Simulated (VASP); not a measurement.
# ZrGeSe: cell size and functional

How much does the relaxed cell of ZrGeSe depend on the functional? The starting structure is a measured crystal structure from the Crystallography Open Database. The first relaxation on each setting starts from this cell expanded by 3 % in volume.

Program: VASP 6.6.1. Level of theory: Kohn-Sham DFT with plane waves and PAW; PBEsol, LDA, PBE, PBEsol + D3(BJ), r2SCAN, r2SCAN + rVV10, optB86b-vdW and AM05. Results are calculated unless marked as measured.

## 1. The structure

The structure is tetragonal, space group P4/nmm (No. 129). The conventional cell has a = 3.706 Å, b = 3.706 Å, c = 8.271 Å, α = 90.00°, β = 90.00°, γ = 90.00°. Nearest to Zr lie 5 Se at 2.79 to 2.95 Å and 4 Ge at 2.86 Å. Nearest to Se lie 5 Zr at 2.79 to 2.95 Å. Nearest to Ge lie 4 Ge at 2.62 Å and 4 Zr at 2.86 Å. Farther neighbours and most contacts between anions are not listed.

Structure file:

```xyz
6
Lattice="3.7060 0.0000 0.0000 0.0000 3.7060 0.0000 0.0000 0.0000 8.2710" Properties=species:S:1:pos:R:3 pbc="T T T"
Zr    1.8530    0.0000    6.0957
Zr    0.0000    1.8530    2.1753
Se    1.8530    0.0000    3.1430
Se    0.0000    1.8530    5.1280
Ge    1.8530    1.8530    0.0000
Ge    0.0000    0.0000    0.0000
```

## 2. Relaxation with PBEsol

PBEsol restores the gradient expansion of exchange and is tuned for the cells of solids. This run starts from the cell of an earlier relaxation, which isn't shown; the restart sets up the plane waves anew.

Input file INCAR:

```
SYSTEM = ZrGeSe
PREC = Accurate
ENCUT = 450
EDIFF = 1E-06
NELM = 100
ISMEAR = 0
SIGMA = 0.05
LREAL = .FALSE.
ALGO = Normal
GGA = PS
NBANDS = 39
LASPH = .TRUE.
LORBIT = 11
LWAVE = .FALSE.
LCHARG = .FALSE.
KPAR = 8
IBRION = 2
NSW = 50
ISIF = 3
EDIFFG = -0.006
```

Input file POSCAR:

```
ZrGeSe
1.0
    3.6813713830      0.0000000000      0.0000000000
    0.0000000000      3.6813713830      0.0000000000
    0.0000000000      0.0000000000      8.2736679070
Zr Se Ge
2 2 2
Direct
    0.5000000000      0.0000000000      0.7370621986
    0.0000000000      0.5000000000      0.2629378014
    0.5000000000      0.0000000000      0.3799406558
    0.0000000000      0.5000000000      0.6200593442
    0.5000000000      0.5000000000      0.0000000000
    0.0000000000      0.0000000000      0.0000000000
```

Input file KPOINTS:

```
Automatic mesh
0
Gamma
8 8 4
0 0 0
```

Potentials, in the order of the species: Zr_sv, Se and Ge_d (PBE family, release 64).

Command:

```console
> mpirun -np 8 vasp_std
```

Log:

```text
[banner, memory and clock lines left out]
running    8 mpi-ranks, on    1 nodes
 distrk:  each k-point on    1 cores,    8 groups
 distr:  one band on    1 cores,    1 groups

 POSCAR found type information on POSCAR ZrSeGe
 POSCAR found :  3 types and       6 ions
|                                                                             |
|           W    W    AA    RRRRR   N    N  II  N    N   GGGG   !!!           |
|           W    W   A  A   R    R  NN   N  II  NN   N  G    G  !!!           |
|           W    W  A    A  R    R  N N  N  II  N N  N  G       !!!           |
|           W WW W  AAAAAA  RRRRR   N  N N  II  N  N N  G  GGG   !            |
|           WW  WW  A    A  R   R   N   NN  II  N   NN  G    G                |
|           W    W  A    A  R    R  N    N  II  N    N   GGGG   !!!           |
|                                                                             |
|     For optimal performance we recommend to set                             |
|       NCORE = 2 up to number-of-cores-per-socket                            |
|     NCORE specifies how many cores store one orbital (NPAR=cpu/NCORE).      |
|     This setting can greatly improve the performance of VASP for DFT.       |
|     The default, NCORE=1 might be grossly inefficient on modern             |
|     multi-core architectures or massively parallel machines. Do your        |
|     Unfortunately you need to use the default for GW and RPA                |
|     calculations (for HF NCORE is supported but not extensively tested      |
|     yet).                                                                   |
|                                                                             |

|                                                                             |
|               ----> ADVICE to this user running VASP <----                  |
|                                                                             |
|     You enforced a specific xc type in the INCAR file but a different       |
|     [... a line on the potential file left out ...]
|     I HOPE YOU KNOW WHAT YOU ARE DOING!                                     |
|                                                                             |

 LDA part: xc-table for (Slater+PW92), standard interpolation
 POSCAR, INCAR and KPOINTS ok, starting setup
 FFT: planning ... GRIDC
 FFT: planning ... GRID_SOFT
 FFT: planning ... GRID
 WAVECAR not read
 entering main loop
       N       E                     dE             d eps       ncg     rms          rms(c)
DAV:   1     0.717129877532E+03    0.71713E+03   -0.28259E+04  4408   0.305E+03
DAV:   2     0.816840145874E+02   -0.63545E+03   -0.61033E+03  3622   0.868E+02
DAV:   3    -0.354537568835E+02   -0.11714E+03   -0.11325E+03  4732   0.207E+02
DAV:   4    -0.445478921557E+02   -0.90941E+01   -0.90196E+01  4957   0.585E+01
DAV:   5    -0.451206496576E+02   -0.57276E+00   -0.57207E+00  5580   0.126E+01    0.199E+01
DAV:   6    -0.425840273577E+02    0.25366E+01   -0.84373E+00  5666   0.310E+01    0.771E+00
DAV:   7    -0.425790603986E+02    0.49670E-02   -0.11730E+00  4896   0.706E+00    0.322E+00
DAV:   8    -0.425639197835E+02    0.15141E-01   -0.94666E-02  5146   0.236E+00    0.405E-01
DAV:   9    -0.425623250535E+02    0.15947E-02   -0.14792E-02  5189   0.113E+00    0.195E-01
DAV:  10    -0.425622715649E+02    0.53489E-04   -0.14594E-03  4919   0.295E-01    0.520E-02
DAV:  11    -0.425622709405E+02    0.62437E-06   -0.13701E-04  5205   0.924E-02    0.163E-02
DAV:  12    -0.425622720371E+02   -0.10966E-05   -0.19980E-05  5193   0.419E-02    0.773E-03
DAV:  13    -0.425622707989E+02    0.12382E-05   -0.26446E-06  3134   0.113E-02    0.201E-03
DAV:  14    -0.425622706960E+02    0.10292E-06   -0.41416E-07  2602   0.529E-03
   1 F= -.42562271E+02 E0= -.42562059E+02  d E =-.425623E+02
 curvature:   0.00 expect dE= 0.000E+00 dE for cont linesearch  0.000E+00
 trial: gam= 0.00000 g(F)=  0.382E-06 g(S)=  0.588E-05 ort = 0.000E+00 (trialstep = 0.100E+01)
 search vector abs. value=  0.626E-05
 reached required accuracy - stopping structural energy minimisation
```

Wall time 36 s (8 MPI ranks of AMD EPYC 7R43, shared host); peak memory 2.3 GiB; 3.7 min of CPU time.

The logs omit lines about the potential files and the build; timing stands in the text.

From OUTCAR (step 2):

```text
ion  position               nearest neighbor table
   1  0.500  0.000  0.737-   4 2.78   4 2.78   4 2.78   4 2.78   5 2.85   6 2.85   6 2.85   5 2.85
                             3 2.95
   2  0.000  0.500  0.263-   3 2.78   3 2.78   3 2.78   3 2.78   6 2.85   6 2.85   5 2.85   5 2.85
                             4 2.95
   3  0.500  0.000  0.380-   2 2.78   2 2.78   2 2.78   2 2.78   1 2.95
   4  0.000  0.500  0.620-   1 2.78   1 2.78   1 2.78   1 2.78   2 2.95
   5  0.500  0.500  0.000-   6 2.60   6 2.60   6 2.60   6 2.60   2 2.85   2 2.85   1 2.85   1 2.85

  LATTYP: Found a simple tetragonal cell.
 ALAT       =     3.6813713830
 C/A-ratio  =     2.2474417944

 Subroutine GETGRP returns: Found 16 space group operations
 (whereof  8 operations were pure point group operations)

The static configuration has the point symmetry D_2d.
 The point group associated with its full space group is D_4h.

 Found     45 irreducible k-points:

   k-points           NKPTS =     45   k-points in BZ     NKDIM =     45   number of bands    NBANDS=     39

   dimension x,y,z NGX =    28 NGY =   28 NGZ =   60
   dimension x,y,z NGXF=    56 NGYF=   56 NGZF=  120

   ENCUT  =  450.0 eV  33.07 Ry    5.75 a.u.   6.37  6.37 14.31*2*pi/ulx,y,z

   NELECT =      64.0000    total number of electrons

 k-points in reciprocal lattice and weights: Automatic mesh
   0.00000000  0.00000000  0.00000000       0.004
   0.12500000  0.00000000  0.00000000       0.016
   0.25000000  0.00000000  0.00000000       0.016
   0.37500000  0.00000000  0.00000000       0.016
   0.50000000  0.00000000  0.00000000       0.008
   0.12500000  0.12500000  0.00000000       0.016
   0.25000000  0.12500000  0.00000000       0.031
   0.37500000  0.12500000  0.00000000       0.031
   0.50000000  0.12500000  0.00000000       0.016
[...]
0.50000000  0.37500000  0.50000000       0.016
   0.50000000  0.50000000  0.50000000       0.004

 average (electrostatic) potential at core
       1 -75.5807       2 -75.5807       3 -50.2065       4 -50.2065       5 -70.1758
       6 -70.1758

 E-fermi :   8.7282

 k-point     1 :       0.0000    0.0000    0.0000
  band No.  band energies     occupation
    ...
     29       6.4108      2.00000
     30       6.9436      2.00000
     31       6.9436      2.00000
     32       7.8325      2.00000
     33       8.3902      2.00000
     34       8.8721      0.00005
     35       9.7953      0.00000
     36       9.9342      0.00000
     37       9.9810      0.00000
     38       9.9810      0.00000
    ...

 k-point     2 :       0.1250    0.0000    0.0000
  band No.  band energies     occupation
    ...
     28       6.0950      2.00000
     29       6.5789      2.00000
     30       6.6098      2.00000
     31       7.1098      2.00000
     32       7.8532      2.00000
     33       8.9129      0.00000
     34       9.3158      0.00000
     35       9.4251      0.00000
     36       9.6092      0.00000
     37      10.0191      0.00000
    ...

 k-point     3 :       0.2500    0.0000    0.0000
  band No.  band energies     occupation
    ...
     28       5.9488      2.00000
     29       6.4501      2.00000
     30       7.1970      2.00000
     31       7.3051      2.00000
     32       7.8477      2.00000
     33       9.2807      0.00000
     34       9.3054      0.00000
     35       9.4373      0.00000
     36      10.2923      0.00000
     37      10.3433      0.00000
    ...

  Total       -0.0164945     -0.0164945      0.0136788      0.0000000      0.0000000      0.0000000
  in kB       -0.2356856     -0.2356856      0.1954519      0.0000000      0.0000000      0.0000000
  external PRESSURE =      -0.0919731 kB  Pullay stress =       0.0000000 kB

  energy-cutoff  :      450.00
  volume of cell :      112.13
      direct lattice vectors                 reciprocal lattice vectors
     3.681371383  0.000000000  0.000000000     0.271637902  0.000000000  0.000000000
     0.000000000  3.681371383  0.000000000     0.000000000  0.271637902  0.000000000
     0.000000000  0.000000000  8.273667907     0.000000000  0.000000000  0.120865378

 POSITION                                       TOTAL-FORCE (eV/Angst)
 -----------------------------------------------------------------------------------
      1.84069      0.00000      6.09821        -0.000000      0.000000      0.001452
      0.00000      1.84069      2.17546         0.000000      0.000000     -0.001452
      1.84069      0.00000      3.14350         0.000000      0.000000      0.001361
      0.00000      1.84069      5.13017         0.000000     -0.000000     -0.001361
      1.84069      1.84069      0.00000        -0.000000      0.000000      0.000000
      0.00000      0.00000      0.00000         0.000000     -0.000000      0.000000
 -----------------------------------------------------------------------------------
    total drift:                                0.000000      0.000000     -0.000000

  FREE ENERGIE OF THE ION-ELECTRON SYSTEM (eV)
  ---------------------------------------------------
  free  energy   TOTEN  =       -42.5622706960 eV

  energy  without entropy=      -42.5618468180  energy(sigma->0) =      -42.56205876

 reached required accuracy - stopping structural energy minimisation

 total charge
# of ion       s       p       d       tot
------------------------------------------
    1        2.147   5.978   1.640   9.765
    2        2.147   5.978   1.640   9.765
    3        1.448   2.413   0.045   3.905
    4        1.448   2.413   0.045   3.905
    5        1.132   1.285  10.046  12.463
    6        1.132   1.285  10.046  12.463
--------------------------------------------------
tot          9.453  19.351  23.461  52.265

[... 3 further parts left out ...]
```

CONTCAR:

```
ZrGeSe
   1.00000000000000
     3.6813713830000001    0.0000000000000000    0.0000000000000000
     0.0000000000000000    3.6813713830000001    0.0000000000000000
     0.0000000000000000    0.0000000000000000    8.2736679070000001
  Zr              Se              Ge
     2     2     2
Direct
     0.5000000000000000    0.0000000000000000    0.7370621986000003
     0.0000000000000000    0.5000000000000000    0.2629378013999997
     0.5000000000000000    0.0000000000000000    0.3799406557999987
     0.0000000000000000    0.5000000000000000    0.6200593442000013
     0.5000000000000000    0.5000000000000000    0.0000000000000000
     0.0000000000000000    0.0000000000000000    0.0000000000000000
```

The PAW data sets were made with PBE, which is usual practice but a small mismatch for other functionals. The run keeps the 16 symmetry operations of its start, so it cannot find a distortion of lower symmetry.

With PBEsol the relaxed cell holds 18.688 Å³ an atom, -1.29 % against the measured cell, with a = 3.681 Å and c = 8.274 Å.

## 3. Relaxation with LDA

LDA, the lowest rung, knows the local density alone. This run starts from the cell of an earlier relaxation, which isn't shown; the restart sets up the plane waves anew.

INCAR: that of step 2 with these lines changed.

```diff
@@ -9,3 +9,3 @@
 ALGO = Normal
-GGA = PS
+GGA = CA
 NBANDS = 39
```

Input file POSCAR:

```
ZrGeSe
1.0
    3.6555769025      0.0000000000      0.0000000000
    0.0000000000      3.6555769025      0.0000000000
    0.0000000000      0.0000000000      8.2155936729
Zr Se Ge
2 2 2
Direct
    0.5000000000      0.0000000000      0.7368735428
    0.0000000000      0.5000000000      0.2631264572
    0.5000000000      0.0000000000      0.3800007319
    0.0000000000      0.5000000000      0.6199992681
    0.5000000000      0.5000000000      0.0000000000
    0.0000000000      0.0000000000      0.0000000000
```

KPOINTS is that of step 2.

PAW data sets: Zr_sv, Se and Ge_d (LDA family, release 64).

Command:

```console
> mpirun -np 8 vasp_std
```

Log:

```text
[banner, memory and clock lines left out]
running    8 mpi-ranks, on    1 nodes
[...]
[... a notice as in an earlier step ...]

 LDA part: xc-table for (Slater(with rela. corr.)+CA(PZ))
 , standard interpolation
 POSCAR, INCAR and KPOINTS ok, starting setup
[...]
entering main loop
       N       E                     dE             d eps       ncg     rms          rms(c)
DAV:   1     0.715090490578E+03    0.71509E+03   -0.28337E+04  4424   0.302E+03
DAV:   2     0.786587060590E+02   -0.63643E+03   -0.61163E+03  3654   0.868E+02
DAV:   3    -0.373227563809E+02   -0.11598E+03   -0.11155E+03  4678   0.205E+02
DAV:   4    -0.462041715955E+02   -0.88814E+01   -0.88114E+01  5060   0.582E+01
[...]
DAV:  11    -0.442883776595E+02    0.25445E-05   -0.16964E-04  5126   0.939E-02    0.177E-02
DAV:  12    -0.442883771462E+02    0.51332E-06   -0.15874E-05  5227   0.353E-02    0.846E-03
DAV:  13    -0.442883766055E+02    0.54062E-06   -0.26343E-06  3112   0.116E-02
   1 F= -.44288377E+02 E0= -.44288163E+02  d E =-.442884E+02
[...]
reached required accuracy - stopping structural energy minimisation
```

Wall time 28 s (8 MPI ranks); peak memory 2 GiB.

From OUTCAR (step 3):

```text
  Total       -0.0264679     -0.0264679     -0.0161885      0.0000000      0.0000000      0.0000000
  in kB       -0.3862601     -0.3862601     -0.2362474      0.0000000      0.0000000      0.0000000
  external PRESSURE =      -0.3362558 kB  Pullay stress =       0.0000000 kB

 POSITION                                       TOTAL-FORCE (eV/Angst)
 -----------------------------------------------------------------------------------
      1.82779      0.00000      6.05385         0.000000      0.000000     -0.002430
      0.00000      1.82779      2.16174        -0.000000      0.000000      0.002430
      1.82779      0.00000      3.12193         0.000000      0.000000      0.002558
      0.00000      1.82779      5.09366         0.000000      0.000000     -0.002558
      1.82779      1.82779      0.00000         0.000000      0.000000      0.000000
      0.00000      0.00000      0.00000         0.000000      0.000000      0.000000
 -----------------------------------------------------------------------------------
    total drift:                                0.000000      0.000000     -0.000000

  FREE ENERGIE OF THE ION-ELECTRON SYSTEM (eV)
  ---------------------------------------------------
  free  energy   TOTEN  =       -44.2883766055 eV

  energy  without entropy=      -44.2879494370  energy(sigma->0) =      -44.28816302

[... 2 parts as in an earlier step ...]

[... 2 further parts left out ...]
[key lines of the parts left out:]
E-fermi :   8.9919
```

With LDA the relaxed cell holds 18.298 Å³ an atom, -3.35 % against the measured cell, with a = 3.656 Å and c = 8.216 Å. That is -2.09 % from PBEsol.

## 4. Relaxation with PBE

PBE, the usual starting point, adds the gradient of the density.

INCAR: that of step 3 with these lines changed.

```diff
@@ -9,3 +9,3 @@
 ALGO = Normal
-GGA = CA
+GGA = PE
 NBANDS = 39
```

Input file POSCAR:

```
ZrGeSe
1.0
    3.7426954558      0.0000000000      0.0000000000
    0.0000000000      3.7426954558      0.0000000000
    0.0000000000      0.0000000000      8.3528964152
Zr Se Ge
2 2 2
Direct
    0.5000000000      0.0000000000      0.7370000000
    0.0000000000      0.5000000000      0.2630000000
    0.5000000000      0.0000000000      0.3800000000
    0.0000000000      0.5000000000      0.6200000000
    0.5000000000      0.5000000000      0.0000000000
    0.0000000000      0.0000000000      0.0000000000
```

KPOINTS is that of step 3.

Potentials, in the order of the species: Zr_sv, Se and Ge_d (PBE family, release 64).

Command:

```console
> mpirun -np 8 vasp_std
```

Log:

```text
[banner, memory and clock lines left out]
running    8 mpi-ranks, on    1 nodes
[...]
[... a notice as in an earlier step ...]

 LDA part: xc-table for (Slater+PW92), standard interpolation
 POSCAR, INCAR and KPOINTS ok, starting setup
[...]
entering main loop
       N       E                     dE             d eps       ncg     rms          rms(c)
DAV:   1     0.716387363993E+03    0.71639E+03   -0.28183E+04  4412   0.301E+03
DAV:   2     0.826908472504E+02   -0.63370E+03   -0.60953E+03  3637   0.873E+02
DAV:   3    -0.323209505662E+02   -0.11501E+03   -0.11079E+03  4681   0.204E+02
DAV:   4    -0.413810739404E+02   -0.90601E+01   -0.89939E+01  4981   0.589E+01
[...]
DAV:  12    -0.393642222096E+02   -0.56602E-05   -0.24692E-05  5180   0.442E-02    0.784E-03
DAV:  13    -0.393642209637E+02    0.12459E-05   -0.22644E-06  3184   0.960E-03    0.266E-03
DAV:  14    -0.393642206650E+02    0.29869E-06   -0.49445E-07  2672   0.521E-03
   1 F= -.39364221E+02 E0= -.39363966E+02  d E =-.393642E+02
[... from here on, the cycles between the ionic steps are left out ...]
   2 F= -.39365744E+02 E0= -.39365511E+02  d E =-.152297E-02
   3 F= -.39365804E+02 E0= -.39365567E+02  d E =-.158305E-02
   4 F= -.39366592E+02 E0= -.39366390E+02  d E =-.788644E-03
   5 F= -.39366699E+02 E0= -.39366514E+02  d E =-.894966E-03
   6 F= -.39367062E+02 E0= -.39366847E+02  d E =-.362984E-03
   7 F= -.39367089E+02 E0= -.39366866E+02  d E =-.390117E-03
   8 F= -.39367089E+02 E0= -.39366866E+02  d E =-.390587E-03
   9 F= -.39367094E+02 E0= -.39366872E+02  d E =-.439053E-05
 trial-energy change:   -0.000004  1 .order   -0.000003   -0.000007    0.000002
 step:   0.9119(harm=  0.9119)  dis= 0.00037  next Energy=   -39.367092 (dE=-0.282E-05)
 reached required accuracy - stopping structural energy minimisation
```

Elapsed: 2.9 min, on 8 MPI ranks; peak memory 2.4 GiB; 19 min of CPU time.

Parts of OUTCAR (step 4):

```text
  Total       -0.0225806     -0.0225806     -0.0252924      0.0000000      0.0000000      0.0000000
  in kB       -0.3098243     -0.3098243     -0.3470322      0.0000000      0.0000000      0.0000000
  external PRESSURE =      -0.3222269 kB  Pullay stress =       0.0000000 kB

 POSITION                                       TOTAL-FORCE (eV/Angst)
 -----------------------------------------------------------------------------------
      1.86471      0.00000      6.19752        -0.000000     -0.000000     -0.001226
      0.00000      1.86471      2.19797         0.000000      0.000000      0.001226
      1.86471      0.00000      3.17836        -0.000000     -0.000000     -0.003158
      3.72943      1.86471      5.21712         0.000000      0.000000      0.003158
      1.86471      1.86471     -0.00000        -0.000000     -0.000000      0.000000
      0.00000      0.00000      0.00000        -0.000000      0.000000      0.000000
 -----------------------------------------------------------------------------------
    total drift:                                0.000000      0.000000      0.000000

  FREE ENERGIE OF THE ION-ELECTRON SYSTEM (eV)
  ---------------------------------------------------
  free  energy   TOTEN  =       -39.3670936621 eV

  energy  without entropy=      -39.3666499591  energy(sigma->0) =      -39.36687181

[... 2 parts as in an earlier step ...]

[... 2 further parts left out ...]
[key lines of the parts left out:]
E-fermi :   8.3737
```

Logs of long relaxations may skip ionic steps without a mark.

With PBE the relaxed cell holds 19.462 Å³ an atom, +2.79 % against the measured cell, with a = 3.729 Å and c = 8.395 Å. That is +4.14 % from PBEsol.

(Part 1 of 3 ends here.)

[Lines on the potential files, build, host, timing and source positions are cut from VASP's logs without a mark.]

[Logs are printed without paths, hosts, clocks, repeated set-up lines and the standing remarks that a program may print on its own settings, such as how far it seeks lower states.]

[Hosts, paths, dates, database ids (printed as entryN), source tags and the programs' standing remarks are cut or masked in the printed files.]
